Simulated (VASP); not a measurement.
# LiB18N18 (a cell with a defect) in VASP: notebook, part 2 of 3

VASP 6.6.1.

## Step 3: Single point, PBE

Input file INCAR:

```
ALGO = Normal
EDIFF = 1E-6
ENCUT = 520
GGA = PE
ISIF = 2
ISMEAR = -1
LASPH = True
LCHARG = True
LELF = True
LREAL = Auto
LVHAR = True
LWAVE = False
NBANDS = 98
NELECT = 146.0
NELM = 100
PREC = Accurate
SIGMA = 0.01
```

Input file KPOINTS:

```
Automatic mesh
0
Gamma
  1 1 1
  0.25 0.25 0.25
```

Input file POSCAR:

```
LiB18N18
1.0
    7.4650312800      0.0000000000      0.0000000000
   -3.7325156400      6.4649067300      0.0000000000
    0.0000000000      0.0000000000      6.4954828800
B N Li
18 18 1
Direct
    0.1076700712      0.2197234357      0.2328217353
    0.2214950138      0.1091436679      0.7681602488
    0.1100214083      0.5551271681      0.2491168266
    0.2216509452      0.4468258778      0.7678358784
    0.1099198792      0.8865887077      0.2488943739
    0.2232082669      0.7788727616      0.7600167758
    0.4452750007      0.2198207212      0.2330249935
    0.5568803623      0.1115333988      0.7516966307
    0.4454208059      0.5575125435      0.2327515100
    0.5592186426      0.4469292976      0.7679288878
    0.4436885228      0.8877754389      0.2409235139
    0.5569898928      0.7800735316      0.7520580457
    0.7773832707      0.2214819165      0.2408148912
    0.8883783474      0.1114363392      0.7518667142
    0.7785334620      0.5552223731      0.2488873148
    0.8895387264      0.4451844858      0.7597925910
    0.7773753002      0.8877944579      0.2403295614
    0.8895303735      0.7788484442      0.7604640109
    0.1131449011      0.2232481846      0.7567828110
    0.2217056364      0.1113143123      0.2438791363
    0.1119940229      0.5564584845      0.7636698599
    0.2218095358      0.4433817461      0.2441776333
    0.1119459115      0.8888818543      0.7645461639
    0.2213389004      0.7771194371      0.2498151142
    0.4450957612      0.2232686498      0.7567002119
    0.5549215676      0.1101945563      0.2371091552
    0.4452134463      0.5553669213      0.7571937816
    0.5537701156      0.4434052264      0.2439954348
    0.4455649353      0.8895414290      0.7511496359
    0.5549620491      0.7777684912      0.2364856854
    0.7789390605      0.2228473849      0.7509662289
    0.8873903942      0.1102316399      0.2363984049
    0.7795169853      0.5564154653      0.7640987610
    0.8879707015      0.4438100048      0.2496372400
    0.7789604950      0.8894629601      0.7519825498
    0.8879552796      0.7771950280      0.2488582197
    0.3332363185      0.3331394251      0.5002116198
```

Potentials or basis: VASP PAW PBE potentials, release 64 (B, N, Li_sv).

Command:

```console
cat potpaw_PBE.64/B/POTCAR potpaw_PBE.64/N/POTCAR potpaw_PBE.64/Li_sv/POTCAR > POTCAR
mpirun -np 1 vasp_std > vasp.out
```

It took 3.6 min on 1 thread of Intel Xeon 6975P-C (Granite Rapids), shared host; peak memory 0.43 GiB.

Results (log left out):

```
Free energy   : -323.5388 eV
Largest force : 0.231 eV/Å
```

Forces on the atoms (eV/Å):
```
B   -0.179  0.113 -0.003
B    0.180 -0.098  0.003
B   -0.196  0.107  0.011
B    0.156 -0.089  0.000
B   -0.177  0.114 -0.005
B    0.197 -0.108 -0.005
B   -0.159  0.093 -0.001
B    0.198 -0.107 -0.011
B   -0.180  0.098 -0.003
B    0.183 -0.112  0.000
B   -0.191  0.110  0.005
B    0.179 -0.112  0.004
B   -0.200  0.106  0.005
B    0.192 -0.101  0.004
B   -0.194  0.099 -0.005
B    0.200 -0.110 -0.005
B   -0.192  0.116 -0.008
B    0.191 -0.111  0.009
N   -0.182  0.093 -0.007
N    0.176 -0.100  0.015
N   -0.186  0.098  0.010
N    0.178 -0.110 -0.010
N   -0.188  0.102  0.000
N    0.191 -0.101 -0.010
N   -0.181  0.111  0.007
N    0.187 -0.101 -0.010
N   -0.176  0.094 -0.022
N    0.183 -0.095  0.007
N   -0.191  0.100  0.010
N    0.185 -0.102 -0.004
N   -0.202  0.110  0.011
N    0.190 -0.116  0.000
N   -0.194  0.115  0.006
N    0.201 -0.110 -0.008
N   -0.192  0.111 -0.019
N    0.190 -0.111  0.020
Li   0.003  0.004  0.009
```

Levels at points of the mesh, in eV from the Fermi level:
| k point | band 71 | band 72 | band 73 | band 74 | band 75 | band 76 |
| --- | --- | --- | --- | --- | --- | --- |
| (0.25, 0.25, 0.25) | -0.67 | -0.62 | -0.37 | 4.35 | 4.38 | 4.58 |

Caveat: the cell carries a net charge on a neutralising background, which shifts energy and pressure; the cell is charged against a uniform background, so pressure and absolute levels hang on convention.

## Step 4: Single point, PBE

Input file INCAR:

```
SYSTEM = LiB18N18
PREC     = Accurate       ! precision mode
ENCUT    = 520            ! plane-wave cutoff, eV
EDIFF    = 1E-6           ! SCF threshold, eV
ISMEAR   = -1             ! smearing method
SIGMA    = 0.01           ! smearing width, eV
LREAL    = Auto         
LASPH    = .TRUE.         ! aspherical terms in the spheres
NELM     = 80             ! most SCF steps
ALGO     = Normal         ! electronic algorithm
ISIF     = 2              ! what is computed and relaxed
LWAVE    = .FALSE.        ! write WAVECAR
LCHARG   = .FALSE.        ! write CHGCAR
GGA      = PE             ! functional
NELECT   = 146.0        
NBANDS   = 98             ! bands
```

KPOINTS is that of step 3.

Input file POSCAR:

```
LiB18N18
1.0
    7.4650312800      0.0000000000      0.0000000000
   -3.7325156400      6.4649067300      0.0000000000
    0.0000000000      0.0000000000      6.4954828800
B N Li
18 18 1
Direct
    0.1119402946      0.2217069882      0.2402869854
    0.2221091116      0.1114410509      0.7609394238
    0.1119441055      0.5554083222      0.2408536869
    0.2209450945      0.4440187801      0.7523400631
    0.1131301017      0.8891557512      0.2489847221
    0.2221486647      0.7777935878      0.7602982090
    0.4445089584      0.2205290903      0.2488401601
    0.5558325030      0.1114891568      0.7603674879
    0.4422845589      0.5536571755      0.2327154159
    0.5540412865      0.4417740455      0.7684601888
    0.4446170473      0.8890286032      0.2491003409
    0.5542332939      0.7794056760      0.7681658303
    0.7782813791      0.2216930669      0.2408695441
    0.8895773709      0.1126427697      0.7523987193
    0.7798910962      0.5538158785      0.2331204666
    0.8894689286      0.4441394315      0.7520410861
    0.7800293024      0.8914012592      0.2328847644
    0.8917987135      0.7795284929      0.7683140872
    0.1115013629      0.2220186709      0.7524450592
    0.2225697590      0.1111545812      0.2488626373
    0.1115186686      0.5554445176      0.7514374359
    0.2219850089      0.4441417518      0.2363533287
    0.1120822167      0.8890047823      0.7647066572
    0.2225671917      0.7777272295      0.2497469441
    0.4445297873      0.2214859486      0.7647930249
    0.5559282428      0.1110186164      0.2496650411
    0.4456816957      0.5558443687      0.7572533237
    0.5563200168      0.4452501978      0.2439064238
    0.4445637828      0.8890683563      0.7639134906
    0.5564104793      0.7772984530      0.2441529028
    0.7781798291      0.2221538624      0.7515133348
    0.8895223970      0.1116551298      0.2365611654
    0.7776370240      0.5558531855      0.7568959985
    0.8895066084      0.4441019987      0.2372217783
    0.7777620167      0.8879289740      0.7574069689
    0.8884181915      0.7773383608      0.2440843936
    0.6663376049      0.6659591824      0.5006172844
```

Command:

```console
cat potpaw_PBE.64/B/POTCAR potpaw_PBE.64/N/POTCAR potpaw_PBE.64/Li_sv/POTCAR > POTCAR
mpirun -np 1 vasp_std > vasp.out
```

Wall time 3 min (1 thread of Intel Xeon 6975P-C (Granite Rapids), shared host); peak memory 0.44 GiB.

It converged, with:

* Free energy: -323.5392 eV
* Largest force: 0.231 eV/Å

Forces in eV/Å, atoms in the order of the input:
```
B   -0.190  0.113 -0.002
B    0.192 -0.114  0.006
B   -0.188  0.102  0.009
B    0.187 -0.104  0.004
B   -0.185  0.103 -0.005
B    0.189 -0.113 -0.012
B   -0.167  0.106 -0.003
B    0.187 -0.108 -0.012
B   -0.190  0.107 -0.005
B    0.188 -0.110  0.001
B   -0.199  0.109  0.011
B    0.142 -0.084 -0.004
B   -0.194  0.105  0.009
B    0.169 -0.110  0.004
B   -0.145  0.080  0.004
B    0.196 -0.108 -0.011
B   -0.180  0.098  0.003
B    0.183 -0.117  0.002
N   -0.182  0.121 -0.023
N    0.186 -0.120  0.021
N   -0.201  0.113  0.010
N    0.184 -0.109 -0.002
N   -0.187  0.117  0.002
N    0.199 -0.108 -0.008
N   -0.186  0.106  0.004
N    0.183 -0.096 -0.008
N   -0.176  0.094 -0.011
N    0.170 -0.097  0.014
N   -0.169  0.099  0.017
N    0.178 -0.116 -0.007
N   -0.190  0.097  0.009
N    0.191 -0.097 -0.005
N   -0.174  0.118  0.011
N    0.177 -0.093 -0.013
N   -0.169  0.100 -0.018
N    0.167 -0.093  0.011
Li   0.005  0.007  0.001
```

Levels at points of the mesh, in eV from the Fermi level:
```tsv
k point	band 70	band 71	band 72	band 73	band 74	band 75	band 76	band 77
(0.25, 0.25, 0.25)	-0.87	-0.67	-0.62	-0.36	4.35	4.39	4.59	5.12
```

Caveat: the cell carries a net charge on a neutralising background, which shifts energy and pressure; the cell is charged against a uniform background, so pressure and absolute levels hang on convention.

(Continued in part 3 of 3.)
